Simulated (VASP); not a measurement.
# Li18HS6N2 (a cell with a defect) in VASP: single point with PBEsol

Aim: the single point of Li18HS6N2 (a cell with a defect) with PBEsol.

Everything below comes from runs of VASP 6.6.1. Logs are shortened: lines on timing, memory, paths and dates and some standing lists are left out, and cuts for length are marked.

**1. The structure**

The cell holds a defect, 27 atoms: a = 7.714 Å, b = 7.714 Å, c = 7.714 Å, α = 60.00°, β = 60.00°, γ = 60.00°.

The cell was built by a generator and needn't be a form met in nature.

**2. Single point, PBEsol**

The input, INCAR:

```
PREC = Accurate
ENCUT = 520
EDIFF = 1E-6
ISMEAR = 0
SIGMA = 0.01
LREAL = Auto
LASPH = True
NELM = 100
ALGO = Normal
ISIF = 2
LWAVE = False
LCHARG = True
GGA = PS
LELF = True
LVHAR = True
NBANDS = 70
NELECT = 102.0
```

The input, KPOINTS:

```
Automatic mesh
0
Gamma
  1 1 1
  0.25 0.25 0.25
```

The input, POSCAR:

```
Li18HS6N2
1.0
    0.0000000000      5.4547280191      5.4547280191
    5.4547280191      0.0000000000      5.4547280191
    5.4547280191      5.4547280191      0.0000000000
Li S N H
18 6 2 1
Direct
    0.1165621582      0.6846487743      0.1067717479
    0.6364806639      0.1712422683      0.6036137503
    0.1212315837      0.1203302894      0.0924807420
    0.5901179503      0.5889850426      0.6369770919
    0.3570919961      0.3560866911      0.4712391283
    0.8939469714      0.8929078060      0.8937491550
    0.4270360024      0.8174009891      0.3737868619
    0.9353024427      0.3207476891      0.8684777895
    0.3216513212      0.9344885764      0.8684870172
    0.8185665416      0.4259785409      0.3736768910
    0.1191027773      0.1180895022      0.6723828918
    0.5817896179      0.5808153402      0.1863905021
    0.2563091457      0.2545722971      0.2481646841
    0.7353689776      0.7343665490      0.7646301232
    0.1721572690      0.6355093047      0.6036021186
    0.6857202803      0.1154456769      0.1067895829
    0.3614893507      0.3605168015      0.8195210781
    0.8990508995      0.8980077494      0.3195894853
    0.0266220277      0.0258368267      0.4826060614
    0.4764944435      0.4753053401      0.0074627114
   -0.0157539236      0.5272709852      0.4978367938
    0.5191395037     -0.0269211630     -0.0011825960
   -0.0260469871      0.5181642251     -0.0011281245
    0.5282453983     -0.0167344147      0.4978922561
   -0.0025403620     -0.0035946764      0.0066014390
    0.4987827265      0.4976848258      0.5010913041
    0.2381410100      0.2371389715      0.7615167711
```

Potentials or basis: VASP PAW PBE potentials, release 64 (Li_sv, S, N, H).

Launch:

```
cat potpaw_PBE.64/Li_sv/POTCAR potpaw_PBE.64/S/POTCAR potpaw_PBE.64/N/POTCAR potpaw_PBE.64/H/POTCAR > POTCAR
mpirun -np 1 vasp_std > vasp.out
```

OUTCAR:

```text
PREC = Accurate
   ENCUT = 520
   EDIFF = 1E-6
   ISMEAR = 0
   LREAL = Auto
   LASPH = True
   NELM = 100
   ISIF = 2
   GGA = PS
   NELECT = 102.0

 ion  position               nearest neighbor table
   1  0.117  0.685  0.107-  25 1.97  18 2.32  20 2.35   6 2.38  21 2.47   9 2.49  23 2.64
   2  0.636  0.171  0.604-  26 2.07  17 2.28   5 2.32  10 2.40  19 2.46  22 2.53  24 2.56
   3  0.121  0.120  0.092-  25 2.11   9 2.24   8 2.24  18 2.42  19 2.50  23 2.52  22 2.52
   4  0.590  0.589  0.637-  26 2.02  20 2.34   7 2.36  10 2.36  17 2.52  21 2.53  24 2.54
   5  0.357  0.356  0.471-  26 2.03   2 2.32  15 2.32  24 2.44  21 2.44  12 2.50
   6  0.894  0.893  0.894-  25 2.02  16 2.38   1 2.38  23 2.40  22 2.40  11 2.46  19 2.59
   7  0.427  0.817  0.374-  26 2.03   4 2.36  12 2.36  22 2.37  15 2.40  24 2.48  19 2.57
   8  0.935  0.321  0.868-  25 2.07  11 2.18   3 2.24  23 2.39  21 2.41  16 2.49
   9  0.322  0.934  0.868-  25 2.07  11 2.18   3 2.24  22 2.39  24 2.41   1 2.49
  10  0.819  0.426  0.374-  26 2.03   4 2.36  12 2.36  23 2.37   2 2.40  21 2.48  19 2.57
  11  0.119  0.118  0.672-  25 2.11   9 2.18   8 2.18  19 2.40   6 2.46  24 2.59  21 2.59
  12  0.582  0.581  0.186-  26 2.00   7 2.36  10 2.36  20 2.48   5 2.50  23 2.52  22 2.52
  13  0.256  0.255  0.248-  20 2.41  19 2.50
  14  0.735  0.734  0.765-  23 2.58  22 2.58  24 2.60  21 2.60
  15  0.172  0.636  0.604-  26 2.07  17 2.28   5 2.32   7 2.40  19 2.46  23 2.53  21 2.56
  16  0.686  0.115  0.107-  25 1.97  18 2.32  20 2.35   6 2.38  24 2.47   8 2.49  22 2.64
  17  0.361  0.361  0.820-  26 2.05   2 2.28  15 2.28  22 2.50  23 2.50   4 2.52  20 2.65
  18  0.899  0.898  0.320-  25 1.97  16 2.32   1 2.32  21 2.37  24 2.37   3 2.42  19 2.64
  19  0.027  0.026  0.483-  11 2.40   2 2.46  15 2.46  13 2.50   3 2.50  10 2.57   7 2.57   6 2.59
                            18 2.64
  20  0.476  0.475  0.007-   4 2.34  16 2.35   1 2.35  13 2.41  12 2.48  17 2.65
  21  0.984  0.527  0.498-  18 2.37   8 2.41   5 2.44   1 2.47  10 2.48   4 2.53  15 2.56  11 2.59
                            14 2.60
  22  0.519  0.973  0.999-   7 2.37   9 2.39   6 2.40  17 2.50  12 2.52   3 2.52   2 2.53  14 2.58
                            16 2.64
  23  0.974  0.518  0.999-  10 2.37   8 2.39   6 2.40  17 2.50  12 2.52   3 2.52  15 2.53  14 2.58
                             1 2.64
  24  0.528  0.983  0.498-  18 2.37   9 2.41   5 2.44  16 2.47   7 2.48   4 2.54   2 2.56  11 2.59
                            14 2.60
  25  0.997  0.996  0.007-  16 1.97   1 1.97  18 1.97   6 2.02   9 2.07   8 2.07   3 2.11  11 2.11

  26  0.499  0.498  0.501-  12 2.00   4 2.02   7 2.03  10 2.03   5 2.03  17 2.05   2 2.07  15 2.07

  27  0.238  0.237  0.762-

  LATTYP: Found a face centered cubic cell.
 ALAT       =    10.9094560382

  Lattice vectors:

 A1 = (   0.0000000000,   5.4547280191,   5.4547280191)
 A2 = (   5.4547280191,   0.0000000000,   5.4547280191)
 A3 = (   5.4547280191,   5.4547280191,   0.0000000000)

Analysis of symmetry for initial positions (statically):
=====================================================================
 Subroutine PRICEL returns:
 Original cell was already a primitive cell.

 Routine SETGRP: Setting up the symmetry group for a
 face centered cubic supercell.

 Subroutine GETGRP returns: Found  1 space group operations
 (whereof  1 operations were pure point group operations)
 out of a pool of 48 trial point group operations.

The static configuration has the point symmetry C_1 .

Analysis of symmetry for dynamics (positions and initial velocities):
=====================================================================
 Subroutine PRICEL returns:
 Original cell was already a primitive cell.

 Routine SETGRP: Setting up the symmetry group for a
 face centered cubic supercell.

 Subroutine GETGRP returns: Found  1 space group operations
 (whereof  1 operations were pure point group operations)
 out of a pool of 48 trial point group operations.

The dynamic configuration has the point symmetry C_1 .

 Subroutine INISYM returns: Found  1 space group operations
 (whereof  1 operations are pure point group operations),
 and found     1 'primitive' translations

----------------------------------------------------------------------------------------

                                     Primitive cell

  volume of cell :     324.6006

  direct lattice vectors                    reciprocal lattice vectors
     0.000000000  5.454728019  5.454728019    -0.091663599  0.091663599  0.091663599
     5.454728019  0.000000000  5.454728019     0.091663599 -0.091663599  0.091663599
[... 66 lines left out ...]
 KPOINTS: Automatic mesh

Automatic generation of k-mesh.
 Grid dimensions read from file:
 generate k-points for:    1    1    1

 Generating k-lattice:

  Cartesian coordinates                     Fractional coordinates (reciprocal lattice)
    -0.091663599  0.091663599  0.091663599     1.000000000  0.000000000  0.000000000
     0.091663599 -0.091663599  0.091663599     0.000000000  1.000000000  0.000000000
     0.091663599  0.091663599 -0.091663599     0.000000000  0.000000000  1.000000000

  Length of vectors
     0.158766010  0.158766010  0.158766010

  Shift w.r.t. Gamma in fractional coordinates (k-lattice)
     0.250000000  0.250000000  0.250000000

 Subroutine IBZKPT returns following result:
 ===========================================

 Found      4 irreducible k-points:

 Following reciprocal coordinates:
            Coordinates               Weight
  0.250000  0.250000  0.250000      2.000000
  0.250000  0.000000  0.000000      2.000000
  0.000000  0.000000 -0.250000      2.000000
  0.000000  0.250000  0.000000      2.000000
   k-points           NKPTS =      4   k-points in BZ     NKDIM =      4   number of bands    NBANDS=     70
   number of dos      NEDOS =    301   number of ions     NIONS =     27
   total plane-waves  NPLWV = 216000
   dimension x,y,z NGX =    60 NGY =   60 NGZ =   60
   dimension x,y,z NGXF=   120 NGYF=  120 NGZF=  120
   ions per type =              18   6   2   1
   NGX,Y,Z   is equivalent  to a cutoff of  12.93, 12.93, 12.93 a.u.
   NGXF,Y,Z  is equivalent  to a cutoff of  25.86, 25.86, 25.86 a.u.
 SYSTEM =  unknown system
   PREC   = accura    normal or accurate (medium, high low for compatibility)
   ISTART =      0    job   : 0-new  1-cont  2-samecut
   ICHARG =      2    charge: 1-file 2-atom 10-const
   ISPIN  =      1    spin polarized calculation?
   LNONCOLLINEAR =      F non collinear calculations
   LSORBIT =      F    spin-orbit coupling
   LASPH  =      T    aspherical Exc in radial PAW
   ENCUT  =  520.0 eV  38.22 Ry    6.18 a.u.  14.34 14.34 14.34*2*pi/ulx,y,z
   NELM   =    100;   NELMIN=  2; NELMDL= -5     # of ELM steps
   EDIFF  = 0.1E-05   stopping-criterion for ELM
   LREAL  =      T    real-space projection
   EDIFFG = 0.1E-04   stopping-criterion for IOM
   NSW    =      0    number of steps for IOM
   IBRION =     -1    ionic relax: 0-MD 1-quasi-New 2-CG
   NFREE  =      0    steps in history (QN), initial steepest desc. (CG)
   ISIF   =      2    stress and relaxation
   ISYM   =      2    0-nonsym 1-usesym 2-fastsym
   POTIM  = 0.5000    time-step for ionic-motion
   TEBEG  =    0.0;   TEEND  =   0.0 temperature during run
   PSTRESS=    0.0 pullay stress
   NELECT =     102.0000    total number of electrons
   NUPDOWN=      -1.0000    fix difference up-down
   EMIN   =  10.00;   EMAX   =-10.00  energy-range for DOS
   EFERMI =   0.00;   METHOD = LEGACY
   ISMEAR =     0;   SIGMA  =   0.01  broadening in eV -4-tet -1-fermi 0-gaus
   EFERMI_NEDOS =   21; number of points for ismear=-14 and -15
   IALGO  =     38    algorithm
   IMIX   =      4    mixing-type and parameters
     AMIX     =   0.40;   BMIX     =  1.00
     AMIX_MAG =   1.60;   BMIX_MAG =  1.00
  volume/ion in A,a.u.               =      12.02        81.13
  Fermi-wavevector in a.u.,A,eV,Ry     =   1.112991  2.103249 16.854213  1.238750
  Thomas-Fermi vector in A             =   2.249571
   LORBIT       =      0    0 simple, 1 ext, 2 COOP (PROOUT), +10 PAW based schemes
   GGA     = PS    functional components
   LHFCALC =     F    Hartree Fock is set to
   AEXX    =    0.0000 exact exchange contribution
   IVDW    =     0    specifies the selected vdW correction
   LEPSILON=     F    determine dielectric tensor
   LRPA    =     F    only Hartree local field effects (RPA)
 non-spin polarized calculation
 Gauss-broadening in eV      SIGMA  =   0.01
  energy-cutoff  :      520.00
  volume of cell :      324.60
 maximum number of plane-waves:      8765
 NGX is ok and might be reduce to    60
   NGX = 29   NGY = 29   NGZ = 29

 number of electron     102.0000002 magnetization

 Free energy of the ion-electron system (eV)
  ---------------------------------------------------
  ext. energy  EPLUGINS =         0.00000000
  ---------------------------------------------------
  free energy    TOTEN  =      -102.44949202 eV

  energy without entropy =     -102.44949202  energy(sigma->0) =     -102.44949202

 E-fermi :   3.1625     XC(G=0):  -9.2727

 val. band max:        3.0247596858   @ k =   0.0000   0.0000  -0.2500
 cond. band min:       5.6642820416   @ k =   0.0000   0.0000  -0.2500
 fundamental gap:      2.6395223557
 Fermi energy:         3.1625296464

 k-point     1 :       0.2500    0.2500    0.2500
  band No.  band energies     occupation
      1     -42.6303      2.00000
      2     -42.6037      2.00000
      3     -41.4575      2.00000
      4     -41.4171      2.00000
      5     -41.4083      2.00000
      6     -41.3597      2.00000
[... 253 lines left out ...]
     62       8.4872      0.00000
     63       8.5594      0.00000
 [bands above 63 left out]

------------------------ aborting loop because EDIFF is reached ----------------------------------------

  FORCE on cell =-STRESS in cart. coord.  units (eV):
  Direction    XX          YY          ZZ          XY          YZ          ZX
  --------------------------------------------------------------------------------------
  -------------------------------------------------------------------------------------
  Total       13.4614278     13.4605287      8.8974880     -0.6660841     -0.3969490     -0.3959357
  in kB       66.4434863     66.4390483     43.9165985     -3.2876863     -1.9592779     -1.9542763
  external PRESSURE =      58.9330444 kB  Pullay stress =       0.0000000 kB

 VOLUME and BASIS-vectors are now :
 -----------------------------------------------------------------------------
  energy-cutoff  :      520.00
  volume of cell :      324.60
      direct lattice vectors                 reciprocal lattice vectors
     0.000000000  5.454728019  5.454728019    -0.091663599  0.091663599  0.091663599
     5.454728019  0.000000000  5.454728019     0.091663599 -0.091663599  0.091663599
     5.454728019  5.454728019  0.000000000     0.091663599  0.091663599 -0.091663599

 POSITION                                       TOTAL-FORCE (eV/Angst)
 -----------------------------------------------------------------------------------
      4.31698      1.21823      4.37039        -0.061245     -0.084129     -0.110030
      4.22663      6.76438      4.40591        -0.093701     -0.041678     -0.060486
      1.16083      1.16574      1.31765        -0.024035     -0.024009     -0.073012
      6.68729      6.69347      6.43169        -0.072205     -0.072060     -0.059486
      4.51284      4.51832      3.89020         0.037941      0.037860      0.039784
      9.74573      9.75140      9.74681         0.055062      0.056231      0.037339
[... 19 lines left out ...]
      5.44805      5.45404      5.43546         0.024492      0.018969      0.122650
      5.44740      5.45286      2.59252         0.025962      0.024499      0.024750
 -----------------------------------------------------------------------------------
    total drift:                               -0.007982     -0.014851      0.008792

  FREE ENERGIE OF THE ION-ELECTRON SYSTEM (eV)
  ---------------------------------------------------
  free  energy   TOTEN  =      -102.4494920164 eV

  energy  without entropy=     -102.4494920164  energy(sigma->0) =     -102.44949202
```

Wall time 3 min (1 thread of Intel Xeon Platinum 8488C (Sapphire Rapids), shared host); peak memory 0.5 GiB.

What came out:

* Free energy: -102.4495 eV
* Largest force: 0.355 eV/Å
* Band gap on the k mesh: 2.64 eV, direct

Forces in eV/Å, atoms in the order of the input:
```
Li  -0.061 -0.084 -0.110
Li  -0.094 -0.042 -0.060
Li  -0.024 -0.024 -0.073
Li  -0.072 -0.072 -0.059
Li   0.038  0.038  0.040
Li   0.055  0.056  0.037
Li   0.064  0.068  0.074
Li   0.092  0.048 -0.002
Li   0.047  0.092 -0.003
Li   0.070  0.063  0.071
Li  -0.050 -0.053 -0.049
Li  -0.065 -0.064 -0.049
Li   0.009  0.007 -0.022
Li   0.011  0.011 -0.018
Li  -0.043 -0.091 -0.058
Li  -0.085 -0.061 -0.109
Li   0.048  0.047 -0.014
Li   0.053  0.053  0.023
S   -0.080 -0.075  0.002
S    0.164  0.162  0.270
S   -0.138 -0.009 -0.171
S    0.079  0.036  0.090
S    0.031  0.077  0.094
S   -0.014 -0.140 -0.174
N   -0.086 -0.087  0.122
N    0.024  0.019  0.123
H    0.026  0.024  0.025
```

Caveat: the cell carries a net charge on a neutralising background, which shifts energy and pressure; the cell is charged against a uniform background, so pressure and absolute levels hang on convention; the cutoff is under 1.25 times the usual one of these potentials, so pressure, stress and relaxed cells hold a basis-set (Pulay) error; the PAW data sets were made with another functional, which shifts forces and pressure a little. A hybrid or GW would open this gap; PBEsol tends to underestimate it.
